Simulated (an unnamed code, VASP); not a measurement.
# Cross-check of Mg23H48 (V_Mg hop (3.0 A)) between VASP and the unnamed code, part 3 of 3

One calculation is typed for both programs; each brings its own data sets. How far apart do they land? The unnamed-code run is a path of several images between two structures; VASP solves one of them, and the two are compared there.

VASP 6.6.1 and the unnamed code.

So far. Step 6 (VASP: single point, PBEsol, pair 2): The run ends at a pressure of 1.79 GPa, with forces up to 0.54 eV/Å.

## 9. VASP: single point, PBEsol, pair 3

Level of this step: PBEsol; plane waves and PAW (Mg, H) (VASP).

The same cell, functional and mesh now go to VASP, with its own data sets.

The input, INCAR:

```
SYSTEM = Mg23H48
PREC = Accurate
ENCUT = 520
EDIFF = 1E-06
NELM = 120
ISMEAR = 0
SIGMA = 0.01
LREAL = Auto
ALGO = Normal
GGA = PS
NELECT = 96
NBANDS = 97
LORBIT = 11
LWAVE = .FALSE.
LCHARG = .FALSE.
ISIF = 2
ISYM = 0
LASPH = .TRUE.
GGA_COMPAT = .FALSE.
EFERMI = MIDGAP
```

The input, POSCAR:

```
Mg23H48
1.0
    8.9543703058      0.0000000000      0.0000000000
    0.0000000000      8.9543703058      0.0000000000
    0.0000000000      0.0000000000      9.0232220990
Mg H
23 48
Direct
    0.2572432144      0.2568217442      0.1706648671
    0.0000292595      0.9996306831      0.9999419276
    0.2624500573      0.2620259069      0.5028426598
    0.0046312581      0.0042188338      0.3293116325
    0.2573029617      0.2568802631      0.8306693460
    0.0038920660      0.0034746162      0.6715985635
    0.2542932582      0.7460018708      0.1660894505
    0.9982074675      0.4995677917      0.9999936830
    0.2391782925      0.7555918249      0.5005386048
    0.0015175830      0.4991435296      0.3337225846
    0.2548438273      0.7454427025      0.8340914052
    0.0008906266      0.4987422730      0.6665676555
    0.7464197673      0.2539074131      0.1660888964
    0.4999722870      0.9977753880      0.9999960103
    0.7559972135      0.2387310249      0.5005514605
    0.4995874469      0.0010756759      0.3337294557
    0.7458598173      0.2544611092      0.8341009362
    0.4991744642      0.0004566485      0.6665690963
    0.7447389121      0.7443098479      0.1660359219
    0.4997959485      0.4994197076      0.0011674322
    0.7660837966      0.7656223459      0.5022910830
    0.5244255977      0.5239901679      0.4373068685
    0.7357947879      0.7353455101      0.8265085264
    0.3471959383      0.3466920502      0.0024246328
    0.4054080718      0.0989323615      0.1668509301
    0.1550613781      0.1546566596      0.0006524277
    0.0993944822      0.4050115057      0.1668450564
    0.3536993548      0.3533024537      0.3357788345
    0.4045231408      0.0975121611      0.4996174261
    0.1553612317      0.1549847675      0.3364540922
    0.0979826576      0.4041465649      0.4996235215
    0.3486307684      0.3482212477      0.6688768085
    0.4050482475      0.0977795166      0.8345169738
    0.1527522264      0.1523772140      0.6638885682
    0.0982435358      0.4046523515      0.8345055588
    0.3387783726      0.8582087559      0.0015413563
    0.4054699410      0.6040988719      0.1665254366
    0.1406250755      0.6595274484      0.0010975015
    0.0999498535      0.9037816981      0.1659810635
    0.3413454990      0.8545288768      0.3360924697
    0.3574078233      0.5947967102      0.5064008122
    0.1385914316      0.6632197237      0.3289971107
    0.0881675621      0.9020177549      0.4996432483
    0.3401829382      0.8554460826      0.6644580987
    0.4022245984      0.6059393140      0.8479549673
    0.1377628977      0.6632409424      0.6711472835
    0.1008335560      0.9034082491      0.8353245567
    0.8586796991      0.3383430545      0.0015506656
    0.9041628527      0.0995191141      0.1659934759
    0.6598727547      0.1402579921      0.0011024887
    0.6045249208      0.4051138021      0.1665406197
    0.8549982566      0.3408526670      0.3360976785
    0.9023994680      0.0877090151      0.4996487896
    0.6636378435      0.1381835861      0.3289767189
    0.5951976318      0.3569498346      0.5063989282
    0.8559124470      0.3397009389      0.6644592069
    0.9037829265      0.1004029283      0.8353114793
    0.6636511331      0.1373539353      0.6711751006
    0.6063780941      0.4018634340      0.8479945319
    0.8450900221      0.8446325919      0.9981406864
    0.8955830199      0.5914547667      0.1683913998
    0.6531544710      0.6527896212      0.0014979128
    0.5918856178      0.8951570827      0.1684070262
    0.8509363294      0.8505115089      0.3258269571
    0.9053889579      0.5999106377      0.4989254338
    0.6577484289      0.6575018454      0.3476178427
    0.6003114475      0.9048414041      0.4989542483
    0.8519827458      0.8515621690      0.6762901249
    0.8954463269      0.5911070035      0.8322266611
    0.6536662881      0.6534677258      0.6422093944
    0.5915460070      0.8950016278      0.8321975141
```

The input, KPOINTS:

```
Points of the shifted mesh
1
Reciprocal
 0.2500000000  0.2500000000  0.2500000000 1
```

PAW data sets: Mg and H (PBE family, release 64).

Run with:

```
$ export OMP_NUM_THREADS=3
$ mpirun -np 1 vasp_std
```

Log:

```text
[... set-up lines as in an earlier step ...]
 entering main loop
       N       E                     dE             d eps       ncg     rms          rms(c)
DAV:   1     0.677375428651E+02    0.67738E+02   -0.31993E+04   194   0.775E+02
DAV:   2    -0.200118221731E+03   -0.26786E+03   -0.25303E+03   220   0.119E+02
DAV:   3    -0.219502874502E+03   -0.19385E+02   -0.19263E+02   236   0.312E+01
DAV:   4    -0.219661329375E+03   -0.15845E+00   -0.15835E+00   236   0.300E+00
DAV:   5    -0.219662995498E+03   -0.16661E-02   -0.16661E-02   236   0.342E-01BRMIX: very serious problems
 the old and the new charge density differ
 old charge density:    94.00000 new   96.00000
    0.214E+01
DAV:   6    -0.208487856911E+03    0.11175E+02   -0.64187E+00   228   0.505E+00    0.109E+01
DAV:   7    -0.204800741991E+03    0.36871E+01   -0.79844E+00   220   0.591E+00    0.163E+00
DAV:   8    -0.204862624311E+03   -0.61882E-01   -0.25865E-01   236   0.123E+00    0.377E-01
DAV:   9    -0.204863835995E+03   -0.12117E-02   -0.98951E-03   228   0.240E-01    0.109E-01
DAV:  10    -0.204863793312E+03    0.42684E-04   -0.39822E-04   236   0.511E-02    0.311E-02
DAV:  11    -0.204863812292E+03   -0.18981E-04   -0.13904E-04   236   0.309E-02    0.122E-02
DAV:  12    -0.204863809438E+03    0.28541E-05   -0.27766E-05   236   0.154E-02    0.764E-03
DAV:  13    -0.204863811009E+03   -0.15705E-05   -0.12046E-05   228   0.849E-03    0.341E-03
DAV:  14    -0.204863810885E+03    0.12331E-06   -0.54657E-07   132   0.202E-03
   1 F= -.20486381E+03 E0= -.20486381E+03  d E =0.000000E+00
```

Parts of OUTCAR (step 9):

```text
 POSITION                                       TOTAL-FORCE (eV/Angst)
 -----------------------------------------------------------------------------------
      2.30345      2.29968      1.53995         0.002516      0.001130      0.001438
      0.00026      8.95106      9.02270        -0.003559     -0.003635     -0.000000
      2.35007      2.34628      4.53726        -0.008153     -0.008038      0.022735
      0.04147      0.03778      2.97145        -0.002144     -0.001912      0.001097
      2.30399      2.30020      7.49531         0.007232      0.007224      0.005254
      0.03485      0.03111      6.05998        -0.007216     -0.007197      0.006040
      2.27704      6.67998      1.49866        -0.001794      0.001772      0.002406
      8.93832      4.47331      9.02317         0.002973      0.004374      0.000975
      2.14169      6.76585      4.51647         0.003839     -0.014650      0.004273
      0.01359      4.46952      3.01125        -0.004470      0.004669      0.000414
      2.28197      6.67497      7.52619         0.004648     -0.004468      0.000422
      0.00798      4.46592      6.01459        -0.009186      0.002164      0.003314
      6.68372      2.27358      1.49866         0.001438     -0.001888      0.002179
      4.47694      8.93445      9.02319         0.005513      0.001658      0.000628
[...]
-----------------------------------------------------------------------------------
    total drift:                               -0.002532     -0.005276     -0.003361

  FREE ENERGIE OF THE ION-ELECTRON SYSTEM (eV)
  ---------------------------------------------------
  free  energy   TOTEN  =      -204.8638108854 eV

  energy  without entropy=     -204.8638108854  energy(sigma->0) =     -204.86381089
```

The run ends at a pressure of 1.88 GPa, with forces up to 0.47 eV/Å.

## 10. Differences

Forces on 7 of the 71 atoms, those with the largest forces and the largest differences (eV/Å; atoms numbered as in POSCAR):

```csv
atom,"unnamed code x, y, z","VASP x, y, z"
Mg21,"-0.043, -0.042, 0.015","-0.045, -0.043, 0.014"
Mg22,"-0.112, -0.111, -0.443","-0.112, -0.111, -0.445"
Mg23,"-0.039, -0.037, -0.033","-0.039, -0.037, -0.033"
H37,"0.019, -0.017, 0.070","0.021, -0.018, 0.070"
H51,"-0.016, 0.019, 0.070","-0.018, 0.021, 0.070"
H55,"0.024, 0.033, 0.042","0.025, 0.031, 0.042"
H66,"0.016, 0.013, -0.068","0.018, 0.015, -0.070"
```

The forces differ by 0.8 meV/Å r.m.s., which is 2.2 % of the r.m.s. force of 0.036 eV/Å (both taken over all components). The cell carries a charge of -2 e against a uniform background, so its pressure also hangs on how the neutralising background is counted, and in a defect's cell a gap may be the spacing between its levels.

## 11. What came out

```
r.m.s. force difference (single point, PBEsol, pair 1) : 0.75 meV/Å
r.m.s. force difference (single point, PBEsol, pair 2) : 0.82 meV/Å
r.m.s. force difference (single point, PBEsol, pair 3) : 0.8 meV/Å
```

**Reading.** The r.m.s. force difference is 0.82 meV/Å (single point, PBEsol, pair 2), within the 12 meV/Å picked in this series as the mark of a large difference. The data sets hold unlike numbers of valence electrons (280 in the unnamed code and 96 in VASP), so part of the differences may come from the potentials. 4 further pairs of this series are not shown here. Such differences can come from data sets, numerical settings and the points named under the comparisons, not from the functional's error against experiment.

[Lines on the potential files, build, host, timing and source positions are cut from VASP's logs without a mark.]

[Logs are printed without paths, hosts, clocks, repeated set-up lines and the standing remarks that a program may print on its own settings, such as how far it seeks lower states.]

[Hosts, paths, dates, database ids (printed as entryN), source tags and the programs' standing remarks are cut or masked in the printed files.]

[VASP runs that did not converge can be left out without a line of their own.]
